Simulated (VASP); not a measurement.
# In2Co3S2 (R-3m) in VASP: single point with r2SCAN

Aim: the single point of In2Co3S2 with r2SCAN.

Program: VASP 6.6.1. These are calculated values, not measurements. Logs are shortened: lines on timing, memory, paths and dates and some standing lists are left out, and cuts for length are marked.

**1. The cell of the first run**

The structure is trigonal, space group R-3m (No. 166). Conventional cell: a = 5.317 Å, b = 5.317 Å, c = 13.666 Å, α = 90.00°, β = 90.00°, γ = 120.00°. Within 3.6 Å of In (site symmetry -3m) lie 6 Co at 2.75 Å and 6 S at 3.16 Å. In (site symmetry -3m) has 6 Co at 2.66 Å and 8 S at 3.02 to 3.43 Å within 3.5 Å. Within 2.9 Å of Co (site symmetry 2/m) lie 2 S at 2.17 Å and 4 Co at 2.66 Å and 4 In at 2.66 to 2.75 Å. S (site symmetry 3m) has 3 Co at 2.17 Å within 2.9 Å.

**2. Single point, r2SCAN, collinear spin, ferromagnetic start**

Contents of POSCAR:

```
In2Co3S2
1.0
    2.6584955600      1.5348831300      4.5552941600
   -2.6584955600      1.5348831300      4.5552941600
    0.0000000000     -3.0697662600      4.5552941600
In Co S
2 3 2
Direct
    0.0000000000      0.0000000000      0.0000000000
    0.5000000000      0.5000000000      0.5000000000
    0.5000000000      0.0000000000      0.0000000000
    0.0000000000      0.5000000000      0.0000000000
    0.0000000000      0.0000000000      0.5000000000
    0.2790000000      0.2790000000      0.2790000000
    0.7210000000      0.7210000000      0.7210000000
```

Contents of INCAR.step1:

```
PREC = Accurate
ENCUT = 520
ISMEAR = -1
SIGMA = 0.05
LREAL = False
LASPH = True
NELM = 150
ISPIN = 2
MAGMOM = 0 0 3 3 3 0 0
LMAXMIX = 4
NBANDS = 46
GGA = PE
ALGO = Normal
EDIFF = 1E-4
LWAVE = True
LCHARG = False
```

Contents of INCAR.step2:

```
PREC = Accurate
ENCUT = 520
EDIFF = 1E-7
ISMEAR = -1
SIGMA = 0.05
LREAL = False
LASPH = True
NELM = 150
ALGO = Normal
ISIF = 2
LWAVE = False
LCHARG = False
ISPIN = 2
MAGMOM = 0 0 3 3 3 0 0
LORBIT = 11
LMAXMIX = 4
METAGGA = R2SCAN
LMIXTAU = True
NBANDS = 46
ISTART = 1
```

Contents of KPOINTS:

```
Automatic mesh
0
Gamma
  4 4 4
```

Potentials or basis: VASP PAW PBE potentials, release 64 (In_d, Co, S).

The run is started by

```bash
$ cat potpaw_PBE.64/In_d/POTCAR potpaw_PBE.64/Co/POTCAR potpaw_PBE.64/S/POTCAR > POTCAR
$ cp INCAR.step1 INCAR
$ mpirun -np 1 vasp_std > vasp.out
$ cp INCAR.step2 INCAR
$ mpirun -np 1 vasp_std > vasp.out
```

OUTCAR:

```text
PREC = Accurate
   ENCUT = 520
   EDIFF = 1E-7
   ISMEAR = -1
   LREAL = False
   LASPH = True
   NELM = 150
   ISIF = 2
   ISPIN = 2
   LORBIT = 11
   METAGGA = R2SCAN
   ISTART = 1

 ion  position               nearest neighbor table
   1  0.000  0.000  0.000-   3 2.75   4 2.75   4 2.75   3 2.75   5 2.75   5 2.75   7 3.16   6 3.16
                             7 3.16   6 3.16   7 3.16   6 3.16   2 3.82   2 3.82   2 3.82   2 3.82
   2  0.500  0.500  0.500-   5 2.66   5 2.66   3 2.66   3 2.66   4 2.66   4 2.66   6 3.02   7 3.02
                             1 3.82   1 3.82   1 3.82   1 3.82   1 3.82   1 3.82
   3  0.500  0.000  0.000-   6 2.17   7 2.17   4 2.66   4 2.66   2 2.66   2 2.66   5 2.66   5 2.66
                             1 2.75   1 2.75
   4  0.000  0.500  0.000-   6 2.17   7 2.17   3 2.66   3 2.66   2 2.66   5 2.66   2 2.66   5 2.66
                             1 2.75   1 2.75
   5  0.000  0.000  0.500-   6 2.17   7 2.17   2 2.66   2 2.66   3 2.66   4 2.66   4 2.66   3 2.66
                             1 2.75   1 2.75
   6  0.279  0.279  0.279-   3 2.17   4 2.17   5 2.17   2 3.02   1 3.16   1 3.16   1 3.16
   7  0.721  0.721  0.721-   3 2.17   4 2.17   5 2.17   2 3.02   1 3.16   1 3.16   1 3.16

  LATTYP: Found a trigonal (rhomboedric) cell.
 ALAT       =     5.4931020152
 COS(alpha) =     0.5315464374

  Lattice vectors:

 A1 = (   2.6584955600,   1.5348831300,   4.5552941600)
 A2 = (  -2.6584955600,   1.5348831300,   4.5552941600)
 A3 = (   0.0000000000,  -3.0697662600,   4.5552941600)

Analysis of symmetry for initial positions (statically):
=====================================================================
 Subroutine PRICEL returns:
 Original cell was already a primitive cell.

 Routine SETGRP: Setting up the symmetry group for a
 trigonal (rhombohedral) supercell.

 Subroutine GETGRP returns: Found 12 space group operations
 (whereof 12 operations were pure point group operations)
 out of a pool of 12 trial point group operations.

The static configuration has the point symmetry D_3d.

Analysis of symmetry for dynamics (positions and initial velocities):
=====================================================================
 Subroutine PRICEL returns:
 Original cell was already a primitive cell.

 Routine SETGRP: Setting up the symmetry group for a
 trigonal (rhombohedral) supercell.

 Subroutine GETGRP returns: Found 12 space group operations
 (whereof 12 operations were pure point group operations)
 out of a pool of 12 trial point group operations.

The dynamic configuration has the point symmetry D_3d.

Analysis of structural, dynamic, and magnetic symmetry:
=====================================================================
 Subroutine PRICEL returns:
 Original cell was already a primitive cell.

 Routine SETGRP: Setting up the symmetry group for a
 trigonal (rhombohedral) supercell.

 Subroutine GETGRP returns: Found 12 space group operations
 (whereof 12 operations were pure point group operations)
 out of a pool of 12 trial point group operations.

The overall configuration has the point symmetry D_3d.

 Subroutine INISYM returns: Found 12 space group operations
 (whereof 12 operations are pure point group operations),
 and found     1 'primitive' translations

----------------------------------------------------------------------------------------

                                     Primitive cell

  volume of cell :     111.5267

  direct lattice vectors                    reciprocal lattice vectors
     2.658495560  1.534883130  4.555294160     0.188076297  0.108585900  0.073174930
    -2.658495560  1.534883130  4.555294160    -0.188076297  0.108585900  0.073174930
     0.000000000 -3.069766260  4.555294160     0.000000000 -0.217171801  0.073174930

  length of vectors
     5.493102015  5.493102015  5.493102018     0.229168413  0.229168413  0.229168413

  position of ions in fractional coordinates (direct lattice)
     0.000000000  0.000000000  0.000000000
     0.500000000  0.500000000  0.500000000
     0.500000000  0.000000000  0.000000000
     0.000000000  0.500000000  0.000000000
     0.000000000  0.000000000  0.500000000
     0.279000000  0.279000000  0.279000000
     0.721000000  0.721000000  0.721000000

  ion indices of the primitive-cell ions
   primitive index   ion index
                 1           1
                 2           2
                 3           3
                 4           4
                 5           5
                 6           6
                 7           7

----------------------------------------------------------------------------------------

 KPOINTS: Automatic mesh

Automatic generation of k-mesh.
 Grid dimensions read from file:
 generate k-points for:    4    4    4

 Generating k-lattice:

  Cartesian coordinates                     Fractional coordinates (reciprocal lattice)
     0.047019074  0.027146475  0.018293733     0.250000000  0.000000000  0.000000000
    -0.047019074  0.027146475  0.018293733     0.000000000  0.250000000  0.000000000
     0.000000000 -0.054292950  0.018293733     0.000000000  0.000000000  0.250000000

  Length of vectors
     0.057292103  0.057292103  0.057292103

  Shift w.r.t. Gamma in fractional coordinates (k-lattice)
     0.000000000  0.000000000  0.000000000

 Subroutine IBZKPT returns following result:
 ===========================================

 Found     13 irreducible k-points:

 Following reciprocal coordinates:
            Coordinates               Weight
  0.000000  0.000000  0.000000      1.000000
  0.250000  0.000000  0.000000      6.000000
  0.500000  0.000000  0.000000      3.000000
  0.250000  0.250000  0.000000      6.000000
  0.500000  0.250000  0.000000     12.000000
 -0.250000  0.250000  0.000000      6.000000
  0.500000  0.500000  0.000000      3.000000
  0.250000  0.250000  0.250000      2.000000
  0.500000  0.250000  0.250000      6.000000
 -0.250000  0.250000  0.250000      6.000000
  0.500000  0.500000  0.250000      6.000000
 -0.250000  0.500000  0.250000      6.000000
  0.500000  0.500000  0.500000      1.000000
   k-points           NKPTS =     13   k-points in BZ     NKDIM =     13   number of bands    NBANDS=     46
   number of dos      NEDOS =    301   number of ions     NIONS =      7
   total plane-waves  NPLWV =  74088
   dimension x,y,z NGX =    42 NGY =   42 NGZ =   42
   dimension x,y,z NGXF=    84 NGYF=   84 NGZF=   84
   ions per type =               2   3   2
   NGX,Y,Z   is equivalent  to a cutoff of  12.71, 12.71, 12.71 a.u.
   NGXF,Y,Z  is equivalent  to a cutoff of  25.42, 25.42, 25.42 a.u.
 SYSTEM =  unknown system
   PREC   = accura    normal or accurate (medium, high low for compatibility)
   ISTART =      1    job   : 0-new  1-cont  2-samecut
   ICHARG =      0    charge: 1-file 2-atom 10-const
   ISPIN  =      2    spin polarized calculation?
   LNONCOLLINEAR =      F non collinear calculations
   LSORBIT =      F    spin-orbit coupling
   LASPH  =      T    aspherical Exc in radial PAW
   ENCUT  =  520.0 eV  38.22 Ry    6.18 a.u.  10.21 10.21 10.21*2*pi/ulx,y,z
   NELM   =    150;   NELMIN=  2; NELMDL=  0     # of ELM steps
   EDIFF  = 0.1E-06   stopping-criterion for ELM
   LREAL  =      F    real-space projection
   EDIFFG = 0.1E-05   stopping-criterion for IOM
   NSW    =      0    number of steps for IOM
   IBRION =     -1    ionic relax: 0-MD 1-quasi-New 2-CG
   NFREE  =      0    steps in history (QN), initial steepest desc. (CG)
   ISIF   =      2    stress and relaxation
   ISYM   =      2    0-nonsym 1-usesym 2-fastsym
   POTIM  = 0.5000    time-step for ionic-motion
   TEBEG  =    0.0;   TEEND  =   0.0 temperature during run
   PSTRESS=    0.0 pullay stress
   NELECT =      65.0000    total number of electrons
   NUPDOWN=      -1.0000    fix difference up-down
   EMIN   =  10.00;   EMAX   =-10.00  energy-range for DOS
   EFERMI =   0.00;   METHOD = LEGACY
   ISMEAR =    -1;   SIGMA  =   0.05  broadening in eV -4-tet -1-fermi 0-gaus
   EFERMI_NEDOS =   21; number of points for ismear=-14 and -15
   IALGO  =     38    algorithm
   IMIX   =      4    mixing-type and parameters
     AMIX     =   0.40;   BMIX     =  1.00
     AMIX_MAG =   1.60;   BMIX_MAG =  1.00
  volume/ion in A,a.u.               =      15.93       107.52
  Fermi-wavevector in a.u.,A,eV,Ry     =   1.367476  2.584155 25.442758  1.869990
  Thomas-Fermi vector in A             =   2.493525
   LORBIT       =     11    0 simple, 1 ext, 2 COOP (PROOUT), +10 PAW based schemes
   METAGGA = R2SCAN    functional components
   LHFCALC =     F    Hartree Fock is set to
   AEXX    =    0.0000 exact exchange contribution
   IVDW    =     0    specifies the selected vdW correction
   LEPSILON=     F    determine dielectric tensor
   LRPA    =     F    only Hartree local field effects (RPA)
 spin polarized calculation
  energy-cutoff  :      520.00
  volume of cell :      111.53
 maximum number of plane-waves:      3020
 NGX is ok and might be reduce to    42
   NGX = 21   NGY = 21   NGZ = 21

 number of electron      64.9999997 magnetization       1.0566670

 Free energy of the ion-electron system (eV)
  ---------------------------------------------------
  ext. energy  EPLUGINS =         0.00000000
  ---------------------------------------------------
  free energy    TOTEN  =      -103.16079255 eV

  energy without entropy =     -103.14839776  energy(sigma->0) =     -103.15459515

 E-fermi :   8.6634     XC(G=0): -12.2889

 val. band max:        8.6258912477   @ k =   0.5000   0.5000   0.0000
 cond. band min:       8.6793713323   @ k =   0.5000   0.0000   0.0000
 fundamental gap:      0.0534800846
 Fermi energy:         8.6633561064

 spin component 1

 k-point     1 :       0.0000    0.0000    0.0000
  band No.  band energies     occupation
      1      -6.7545      1.00000
      2      -6.4782      1.00000
      3      -6.4782      1.00000
      4      -6.4345      1.00000
      5      -6.4345      1.00000
      6      -6.3700      1.00000
[... 36 lines left out ...]
     43      14.4829      0.00000
     44      18.1081      0.00000
[... 522 lines left out ...]
      3      -6.4574      1.00000
      4      -6.4574      1.00000
      5      -6.3730      1.00000
      6      -6.3730      1.00000
[... 36 lines left out ...]
     43      15.7156      0.00000
     44      15.7156      0.00000
 Fermi energy:         8.6633561064

 spin component 2

 k-point     1 :       0.0000    0.0000    0.0000
  band No.  band energies     occupation
      1      -6.7913      1.00000
      2      -6.4739      1.00000
      3      -6.4739      1.00000
      4      -6.4274      1.00000
      5      -6.4274      1.00000
      6      -6.3920      1.00000
[... 36 lines left out ...]
     43      14.3907      0.00000
     44      18.3578      0.00000
[... 522 lines left out ...]
      3      -6.4528      1.00000
      4      -6.4528      1.00000
      5      -6.3636      1.00000
      6      -6.3636      1.00000
[... 36 lines left out ...]
     43      15.7693      0.00000
     44      15.7693      0.00000
 [bands above 44 left out]

------------------------ aborting loop because EDIFF is reached ----------------------------------------

  FORCE on cell =-STRESS in cart. coord.  units (eV):
  Direction    XX          YY          ZZ          XY          YZ          ZX
  --------------------------------------------------------------------------------------
  -------------------------------------------------------------------------------------
  Total       -1.5867282     -1.5867282     -1.1545784      0.0000000     -0.0000000      0.0000000
  in kB      -22.7947167    -22.7947167    -16.5865128      0.0000000     -0.0000000      0.0000000
  external PRESSURE =     -20.7253154 kB  Pullay stress =       0.0000000 kB

 VOLUME and BASIS-vectors are now :
 -----------------------------------------------------------------------------
  energy-cutoff  :      520.00
  volume of cell :      111.53
      direct lattice vectors                 reciprocal lattice vectors
     2.658495560  1.534883130  4.555294160     0.188076297  0.108585900  0.073174930
    -2.658495560  1.534883130  4.555294160    -0.188076297  0.108585900  0.073174930
     0.000000000 -3.069766260  4.555294160     0.000000000 -0.217171801  0.073174930

 POSITION                                       TOTAL-FORCE (eV/Angst)
 -----------------------------------------------------------------------------------
      0.00000      0.00000      0.00000         0.000000     -0.000000      0.000000
      0.00000      0.00000      6.83294         0.000000      0.000000      0.000000
      1.32925      0.76744      2.27765         0.000000     -0.000000      0.000000
     -1.32925      0.76744      2.27765        -0.000000     -0.000000      0.000000
      0.00000     -1.53488      2.27765         0.000000      0.000000      0.000000
      0.00000      0.00000      3.81278         0.000000      0.000000     -0.383390
      0.00000      0.00000      9.85310         0.000000     -0.000000      0.383390
 -----------------------------------------------------------------------------------
    total drift:                               -0.000000      0.000000     -0.000000

  FREE ENERGIE OF THE ION-ELECTRON SYSTEM (eV)
  ---------------------------------------------------
  free  energy   TOTEN  =      -103.1607925492 eV

  energy  without entropy=     -103.1483977571  energy(sigma->0) =     -103.15459515

 total charge

# of ion       s       p       d       tot
------------------------------------------
    1        0.886   0.606   9.888  11.380
    2        0.907   0.705   9.882  11.494
    3        0.430   0.552   7.424   8.406
    4        0.430   0.552   7.424   8.406
    5        0.430   0.552   7.424   8.406
    6        1.333   2.379   0.000   3.712
    7        1.333   2.379   0.000   3.712
--------------------------------------------------
tot          5.750   7.725  42.041  55.516

 magnetization (x)

# of ion       s       p       d       tot
------------------------------------------
    1       -0.003  -0.003   0.004  -0.002
    2       -0.011  -0.055   0.012  -0.054
    3        0.005   0.010   0.391   0.406
    4        0.005   0.010   0.391   0.406
    5        0.005   0.010   0.391   0.406
    6       -0.000  -0.036   0.000  -0.037
    7       -0.000  -0.036   0.000  -0.037
--------------------------------------------------
tot         -0.000  -0.101   1.188   1.086
```

Run time: 18 min. Hardware: 1 thread of Intel Xeon Platinum 8259CL at 2.50GHz (Skylake/Cascade Lake), shared host; peak memory 0.42 GiB.

What came out:

| Quantity | Value |
| --- | --- |
| Free energy | -103.1608 eV |
| Pressure | -2.1 GPa |
| Largest force | 0.383 eV/Å |
| Net moment | 1.06 μB per cell |
| Site moments | In -0.00, -0.05; Co +0.41; S -0.04 μB |
| Valence electrons inside the program's atomic spheres | In 11.38, 11.49; Co 8.41; S 3.71 |

Forces in eV/Å, atoms in the order of the input:
```
In   0.000  0.000  0.000
In   0.000  0.000  0.000
Co   0.000  0.000  0.000
Co   0.000  0.000  0.000
Co   0.000  0.000  0.000
S    0.000  0.000 -0.383
S    0.000  0.000  0.383
```

Caveat: the PAW data sets were made with another functional, which shifts forces and pressure a little; spin-orbit coupling is left out, which moves the levels of the heavy elements.
